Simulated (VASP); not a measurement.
# La3In: the relaxed cell at several levels, part 3 of 3

Aim: relax La3In at several levels and hold each cell against experiment. LASPH is on for some levels and off for others; the table marks which. The start is a cell from a database of measured crystal structures.

VASP 6.6.1, plane waves and PAW; the level of theory is named at each step.

Still holding for the runs below: The k-mesh is coarse for a metal.

So far. Step 4 (Relaxation with r2SCAN): It ends at 32.60 Å³/atom, -0.8 % from the start, with 0.00 GPa left. The conventional cell has a = 5.071 Å. Step 5 (Relaxation with r2SCAN + rVV10): It ends at 32.08 Å³/atom, -2.4 % from the start, with 0.00 GPa left. The conventional cell has a = 5.044 Å. Against plain r2SCAN, the dispersion term moves a by -0.5 %.

## 6. Relaxation with vdW-DF-cx

This step: vdW-DF-cx; plane waves and PAW (La, In_d) (VASP 6.6.1).

vdW-DF-cx takes its exchange from the same plasmon model as its correlation.

INCAR

```
SYSTEM = La3In
PREC = Accurate
ENCUT = 520
EDIFF = 1E-06
NELM = 100
ISMEAR = -1
SIGMA = 0.05
LREAL = .FALSE.
ALGO = Normal
GGA = CX
AGGAC = 0
LUSE_VDW = .TRUE.
LASPH = .TRUE.
NBANDS = 29
LORBIT = 11
LWAVE = .FALSE.
LCHARG = .FALSE.
KPAR = 4
IBRION = 2
NSW = 60
ISIF = 3
EDIFFG = -0.01
```

POSCAR

```
La3In
1.0
    5.0854000000      0.0000000000      0.0000000000
    0.0000000000      5.0854000000      0.0000000000
    0.0000000000      0.0000000000      5.0854000000
La In
3 1
Direct
    0.0000000000      0.5000000000      0.5000000000
    0.5000000000      0.0000000000      0.5000000000
    0.5000000000      0.5000000000      0.0000000000
    0.0000000000      0.0000000000      0.0000000000
```

KPOINTS

```
Automatic mesh
0
Gamma
4 4 4
0 0 0
```

PAW data sets: La and In_d (PBE family, release 64).

The run is started by

```sh
mpirun -np 4 vasp_std
```

The log of the run:

```text
[banner, memory and clock lines left out]
running    4 mpi-ranks, on    1 nodes
[...]
[... a notice as in an earlier step ...]

 [... a notice as in an earlier step ...]

 LDA part: xc-table for (Slater+PW92), standard interpolation
 POSCAR, INCAR and KPOINTS ok, starting setup
[...]
entering main loop
       N       E                     dE             d eps       ncg     rms          rms(c)
DAV:   1     0.591464863559E+03    0.59146E+03   -0.16614E+04   580   0.229E+03
DAV:   2     0.134718647464E+03   -0.45675E+03   -0.44511E+03   876   0.457E+02
DAV:   3     0.105087343357E+02   -0.12421E+03   -0.12221E+03   836   0.286E+02
DAV:   4    -0.698573711438E+01   -0.17494E+02   -0.16953E+02  1080   0.105E+02
[...]
DAV:  12    -0.944828170427E+01   -0.56825E-05   -0.76335E-05   992   0.649E-02    0.405E-03
DAV:  13    -0.944828312028E+01   -0.14160E-05   -0.14553E-05   816   0.258E-02    0.261E-03
DAV:  14    -0.944828345974E+01   -0.33946E-06   -0.27991E-06   736   0.155E-02
[...]
DAV:  10    -0.951192394106E+01   -0.29604E-08   -0.39729E-06   776   0.171E-02
   2 F= -.95119239E+01 E0= -.94801582E+01  d E =-.636405E-01
 trial-energy change:   -0.063640  1 .order   -0.060071   -0.154667    0.034524
 step:   0.8332(harm=  0.8175)  dis= 0.00000  next Energy=    -9.514786 (dE=-0.665E-01)
[...]
N       E                     dE             d eps       ncg     rms          rms(c)
DAV:   1    -0.956768212824E+01   -0.55758E-01   -0.16523E+00   674   0.128E+01    0.124E+00
DAV:   2    -0.952569180788E+01    0.41990E-01   -0.16097E-01   887   0.588E+00    0.563E-01
DAV:   3    -0.951525766446E+01    0.10434E-01   -0.79264E-02   827   0.268E+00    0.203E-01
DAV:   4    -0.951501388586E+01    0.24378E-03   -0.58506E-03   998   0.839E-01    0.102E-01
DAV:   5    -0.951487066189E+01    0.14322E-03   -0.81787E-04  1091   0.234E-01    0.509E-02
DAV:   6    -0.951485196904E+01    0.18693E-04   -0.81754E-05  1016   0.889E-02    0.207E-02
DAV:   7    -0.951485003108E+01    0.19380E-05   -0.31679E-05  1038   0.380E-02    0.669E-03
DAV:   8    -0.951484951946E+01    0.51162E-06   -0.28343E-06   675   0.169E-02
   3 F= -.95148495E+01 E0= -.94827654E+01  d E =-.665661E-01
[...]
reached required accuracy - stopping structural energy minimisation
```

Run time: 4.2 min. Hardware: 4 MPI ranks of AMD EPYC 7R43, shared host; peak memory 2.3 GiB; 17 min of CPU time.

Parts of OUTCAR (step 6):

```text
  Total        0.0077917      0.0077917      0.0077917      0.0000000      0.0000000      0.0000000
  in kB        0.1010929      0.1010929      0.1010929      0.0000000      0.0000000      0.0000000
  external PRESSURE =       0.1010929 kB  Pullay stress =       0.0000000 kB

 POSITION                                       TOTAL-FORCE (eV/Angst)
 -----------------------------------------------------------------------------------
      0.00000      2.48987      2.48987         0.000000     -0.000000      0.000000
      2.48987     -0.00000      2.48987         0.000000     -0.000000      0.000000
      2.48987      2.48987      0.00000        -0.000000      0.000000      0.000000
      0.00000      0.00000      0.00000        -0.000000      0.000000      0.000000
 -----------------------------------------------------------------------------------
    total drift:                                0.000000     -0.000000     -0.000000

  FREE ENERGIE OF THE ION-ELECTRON SYSTEM (eV)
  ---------------------------------------------------
  free  energy   TOTEN  =        -9.5148495195 eV

  energy  without entropy=       -9.4506813558  energy(sigma->0) =       -9.48276544

[... 2 parts as in an earlier step ...]

[... 2 further parts left out ...]
[key lines of the parts left out:]
E-fermi :   8.6265
```

It ends at 30.87 Å³/atom, -6.1 % from the start, with 0.01 GPa left. The conventional cell has a = 4.980 Å.

## 7. Relaxation with PBEsol + D3(BJ)

This step: PBEsol with D3(BJ); plane waves and PAW (La, In_d) (VASP 6.6.1).

A dispersion term adds the long-range attraction that semilocal functionals lack. D3 with Becke-Johnson damping keeps a finite attraction at short range.

INCAR: that of step 6 with these lines changed.

```diff
@@ -9,6 +9,4 @@
 ALGO = Normal
-GGA = CX
-AGGAC = 0
-LUSE_VDW = .TRUE.
-LASPH = .TRUE.
+GGA = PS
+IVDW = 12
 NBANDS = 29
```

POSCAR is that of step 6.

KPOINTS is that of step 6.

The run is started by

```sh
mpirun -np 4 vasp_std
```

The log of the run:

```text
[... set-up lines as in an earlier step ...]
 entering main loop
       N       E                     dE             d eps       ncg     rms          rms(c)
[... 16 cycles as in an earlier step ...]
   1 F= -.22176167E+02 E0= -.22141587E+02  d E =-.221762E+02
[...]
N       E                     dE             d eps       ncg     rms          rms(c)
DAV:   1    -0.282998096160E+02   -0.80755E+01   -0.24129E+02   635   0.146E+02    0.167E+01
DAV:   2    -0.217939036454E+02    0.65059E+01   -0.27642E+01   825   0.746E+01    0.665E+00
DAV:   3    -0.201228518813E+02    0.16711E+01   -0.68961E+00   775   0.240E+01    0.251E+00
DAV:   4    -0.201433194854E+02   -0.20468E-01   -0.94721E-01  1003   0.770E+00    0.124E+00
[...]
DAV:  12    -0.201618973049E+02   -0.50791E-05   -0.52725E-05   904   0.506E-02    0.479E-03
DAV:  13    -0.201618989698E+02   -0.16650E-05   -0.12809E-05   920   0.245E-02    0.186E-03
DAV:  14    -0.201618991776E+02   -0.20776E-06   -0.12920E-06   532   0.132E-02
   2 F= -.22451034E+02 E0= -.22420973E+02  d E =-.274867E+00
 trial-energy change:   -0.274867  1 .order   -0.247251   -0.642164    0.147661
 step:   0.8411(harm=  0.8130)  dis= 0.00000  next Energy=   -22.462656 (dE=-0.286E+00)
[...]
N       E                     dE             d eps       ncg     rms          rms(c)
DAV:   1    -0.204342369659E+02   -0.27234E+00   -0.64948E+00   674   0.262E+01    0.246E+00
DAV:   2    -0.202759837356E+02    0.15825E+00   -0.66481E-01   887   0.127E+01    0.113E+00
DAV:   3    -0.202332838728E+02    0.42700E-01   -0.30791E-01   838   0.556E+00    0.429E-01
DAV:   4    -0.202327411877E+02    0.54269E-03   -0.25511E-02  1027   0.176E+00    0.207E-01
[...]
DAV:   8    -0.202325066935E+02   -0.87482E-05   -0.50713E-05  1032   0.570E-02    0.117E-02
DAV:   9    -0.202325104665E+02   -0.37730E-05   -0.36826E-05   848   0.383E-02    0.658E-03
DAV:  10    -0.202325099536E+02    0.51293E-06   -0.67062E-06   875   0.211E-02
   3 F= -.22463380E+02 E0= -.22432769E+02  d E =-.287212E+00
[...]
reached required accuracy - stopping structural energy minimisation
```

Wall time 54 s (4 MPI ranks); peak memory 0.99 GiB.

OUTCAR, selected parts (step 7):

```text
 Edisp (eV)   -2.28913

 Edisp (eV)   -2.23087

  Total       0.00677     0.00677     0.00677     0.00000    -0.00000     0.00000
  in kB       0.09400     0.09400     0.09400     0.00000    -0.00000     0.00000
  external pressure =        0.09 kB  Pullay stress =        0.00 kB

 POSITION                                       TOTAL-FORCE (eV/Angst)
 -----------------------------------------------------------------------------------
      0.00000      2.43404      2.43404         0.000000      0.000000      0.000000
      2.43404      0.00000      2.43404         0.000000      0.000000      0.000000
      2.43404      2.43404     -0.00000        -0.000000     -0.000000      0.000000
      0.00000      0.00000      0.00000        -0.000000     -0.000000      0.000000
 -----------------------------------------------------------------------------------
    total drift:                                0.000000     -0.000000     -0.000000

  FREE ENERGIE OF THE ION-ELECTRON SYSTEM (eV)
  ---------------------------------------------------
  free  energy   TOTEN  =       -22.4633798587 eV

  energy  without entropy=      -22.4021589958  energy(sigma->0) =      -22.43276943

[... 2 parts as in an earlier step ...]

[... 2 further parts left out ...]
[key lines of the parts left out:]
E-fermi :   9.3005
```

Dispersion corrections of this kind ignore metallic screening and tend to overbind metals.

It ends at 28.84 Å³/atom, -12.3 % from the start, with 0.01 GPa left. The conventional cell has a = 4.868 Å. That is far more than a functional's usual error. Against plain PBEsol, the dispersion term moves a by -2.1 %.

## 8. Relaxation with AM05

This step: AM05; plane waves and PAW (La, In_d) (VASP 6.6.1).

AM05 is built from the electron gas and the surface model, and does well on lattice constants.

INCAR: that of step 7 with these lines changed.

```diff
@@ -9,4 +9,3 @@
 ALGO = Normal
-GGA = PS
-IVDW = 12
+GGA = AM
 NBANDS = 29
```

POSCAR is that of step 7.

KPOINTS is that of step 7.

The run is started by

```sh
mpirun -np 4 vasp_std
```

The log of the run:

```text
[... set-up lines as in an earlier step ...]
 entering main loop
       N       E                     dE             d eps       ncg     rms          rms(c)
DAV:   1     0.582158525167E+03    0.58216E+03   -0.16611E+04   580   0.229E+03
DAV:   2     0.128922271806E+03   -0.45324E+03   -0.44166E+03   860   0.457E+02
DAV:   3     0.230380061377E+01   -0.12662E+03   -0.12447E+03   836   0.286E+02
DAV:   4    -0.165883868265E+02   -0.18892E+02   -0.18327E+02  1080   0.108E+02
[...]
DAV:  14    -0.191718236957E+02   -0.36446E-05   -0.59342E-05   856   0.559E-02    0.758E-03
DAV:  15    -0.191718264868E+02   -0.27912E-05   -0.20218E-05   880   0.268E-02    0.279E-03
DAV:  16    -0.191718269232E+02   -0.43635E-06   -0.32249E-06   664   0.143E-02
   1 F= -.19171827E+02 E0= -.19136964E+02  d E =-.191718E+02
[...]
N       E                     dE             d eps       ncg     rms          rms(c)
DAV:   1    -0.208520646402E+02   -0.16802E+01   -0.49637E+01   640   0.678E+01    0.705E+00
[...]
DAV:  12    -0.192314836708E+02   -0.61356E-06   -0.30921E-06   683   0.172E-02
   2 F= -.19231484E+02 E0= -.19199417E+02  d E =-.596567E-01
 trial-energy change:   -0.059657  1 .order   -0.056803   -0.134012    0.020405
 step:   0.8796(harm=  0.8679)  dis= 0.00000  next Energy=   -19.232707 (dE=-0.609E-01)
[...]
N       E                     dE             d eps       ncg     rms          rms(c)
DAV:   1    -0.192563288645E+02   -0.24846E-01   -0.74378E-01   679   0.861E+00    0.831E-01
DAV:   2    -0.192377805892E+02    0.18548E-01   -0.73575E-02   881   0.397E+00    0.382E-01
DAV:   3    -0.192328251732E+02    0.49554E-02   -0.36069E-02   817   0.180E+00    0.144E-01
DAV:   4    -0.192327698269E+02    0.55346E-04   -0.29986E-03  1016   0.572E-01    0.704E-02
DAV:   5    -0.192327309208E+02    0.38906E-04   -0.33538E-04  1083   0.153E-01    0.387E-02
DAV:   6    -0.192327272057E+02    0.37151E-05   -0.64179E-05  1040   0.643E-02    0.166E-02
DAV:   7    -0.192327288739E+02   -0.16682E-05   -0.30405E-05   942   0.320E-02    0.721E-03
DAV:   8    -0.192327295437E+02   -0.66984E-06   -0.51482E-06   790   0.205E-02
   3 F= -.19232730E+02 E0= -.19200424E+02  d E =-.609026E-01
[...]
reached required accuracy - stopping structural energy minimisation
```

Elapsed: 64 s, on 4 MPI ranks; peak memory 0.95 GiB; 4.2 min of CPU time.

From OUTCAR (step 8):

```text
  Total       -0.0028124     -0.0028124     -0.0028124      0.0000000      0.0000000     -0.0000000
  in kB       -0.0364492     -0.0364492     -0.0364492      0.0000000      0.0000000     -0.0000000
  external PRESSURE =      -0.0364492 kB  Pullay stress =       0.0000000 kB

 POSITION                                       TOTAL-FORCE (eV/Angst)
 -----------------------------------------------------------------------------------
      0.00000      2.49079      2.49079        -0.000000      0.000000      0.000000
      2.49079      0.00000      2.49079         0.000000      0.000000      0.000000
      2.49079      2.49079     -0.00000         0.000000     -0.000000      0.000000
      0.00000      0.00000      0.00000        -0.000000     -0.000000      0.000000
 -----------------------------------------------------------------------------------
    total drift:                                0.000000     -0.000000     -0.000000

  FREE ENERGIE OF THE ION-ELECTRON SYSTEM (eV)
  ---------------------------------------------------
  free  energy   TOTEN  =       -19.2327295437 eV

  energy  without entropy=      -19.1681186747  energy(sigma->0) =      -19.20042411

[... 2 parts as in an earlier step ...]

[... 2 further parts left out ...]
[key lines of the parts left out:]
E-fermi :   8.5961
```

It ends at 30.91 Å³/atom, -6.0 % from the start, with 0.00 GPa left. The conventional cell has a = 4.982 Å.

## 9. The cells as a table

This step: relaxed cells at several levels; plane waves and PAW (VASP 6.6.1).

This step runs nothing: it gathers the runs above.

Lengths are those of the conventional cell; cost is the wall time of each run, as given at its step, times its ranks, without the set-up around it; LASPH differs between rows, which moves results and costs too. Results by level, by row:

```csv
level,volume (Å³/atom),change from the start (%),a (Å),cost (core minutes),LASPH
LDA,29.62,-9.9,4.911,3,off
PBEsol,30.69,-6.7,4.97,3.67,off
r2SCAN,32.6,-0.8,5.071,10.9,on
r2SCAN + rVV10,32.08,-2.4,5.044,31.7,on
vdW-DF-cx,30.87,-6.1,4.98,16.8,on
PBEsol + D3(BJ),28.84,-12.3,4.868,3.6,off
AM05,30.91,-6,4.982,4.27,off
```

## 10. Outcome

| Quantity | Value |
| --- | --- |
| volume, LDA | 29.62 Å³/atom |
| volume, PBEsol | 30.69 Å³/atom |
| volume, r2SCAN | 32.60 Å³/atom |
| volume, r2SCAN + rVV10 | 32.08 Å³/atom |
| volume, vdW-DF-cx | 30.87 Å³/atom |
| volume, PBEsol + D3(BJ) | 28.84 Å³/atom |
| volume, AM05 | 30.91 Å³/atom |

In words: For La3In the levels give volumes between 28.84 Å³/atom (PBEsol + D3(BJ)) and 32.60 Å³/atom (r2SCAN), a spread of 13.0 %, while the cost of the finished runs spans a factor of 11. Within 1 % of experiment on every length: r2SCAN and r2SCAN + rVV10. The nearest is r2SCAN. Thermal and zero-point expansion, often some tenths of a per cent in length, bear on this order: with the measured lengths lowered by an assumed 0.4 % the nearest is still r2SCAN. The costs hold the number of ionic steps as well as the price of the functional. Adding rVV10 to r2SCAN changes the volume by -1.6 % (a by -0.5 %). Adding D3(BJ) to PBEsol changes the volume by -6.0 % (a by -2.1 %). Pairwise corrections of the D and TS kind ignore the screening in a metal, so they may overbind here. Within 0.02 Å all end in space group Pm-3m; the runs can't lower the symmetry of the start. The k-sampling is coarse for a metal, so the Fermi level, pressures and the shape of the cell carry errors. LASPH is on for some levels and off for others, so differences between them are not the functional's alone. Each is a single relaxation on the plane waves of the start cell, so larger changes of volume carry a basis-set error that was not tested here.

Calculation against experiment:

| quantity | measured | LDA | PBEsol | r2SCAN | r2SCAN + rVV10 | vdW-DF-cx | PBEsol + D3(BJ) | AM05 |
| --- | --- | --- | --- | --- | --- | --- | --- | --- |
| lattice constant a (Å) | 5.0785 | 4.911 (-3.3 %) | 4.970 (-2.1 %) | 5.071 (-0.1 %) | 5.044 (-0.7 %) | 4.980 (-1.9 %) | 4.868 (-4.1 %) | 4.982 (-1.9 %) |

Measured values from arxiv:2410.10443 (2024).

Verdict: For the lattice constant a, of the levels listed nearest comes r2SCAN (-0.1 %, good agreement) and farthest PBEsol + D3(BJ) (-4.1 %, a clear miss). The grades are ours: good and fair within 0.7 and 1.5 % for the lattice constant a. Zero-point motion and thermal expansion are not in the computed lattice constants.

[Lines on the potential files, build, host, timing and source positions are cut from VASP's logs without a mark.]

[Logs are printed without paths, hosts, clocks, repeated set-up lines and the standing remarks that a program may print on its own settings, such as how far it seeks lower states.]

[Hosts, paths, dates, database ids (printed as entryN), source tags and the programs' standing remarks are cut or masked in the printed files.]

[A measured line is paired with the nearest computed mode of its activity, which favours agreement.]

[In band tables of VASP the shares of atoms and orbitals are scaled to a sum of 1 inside the atoms' spheres.]
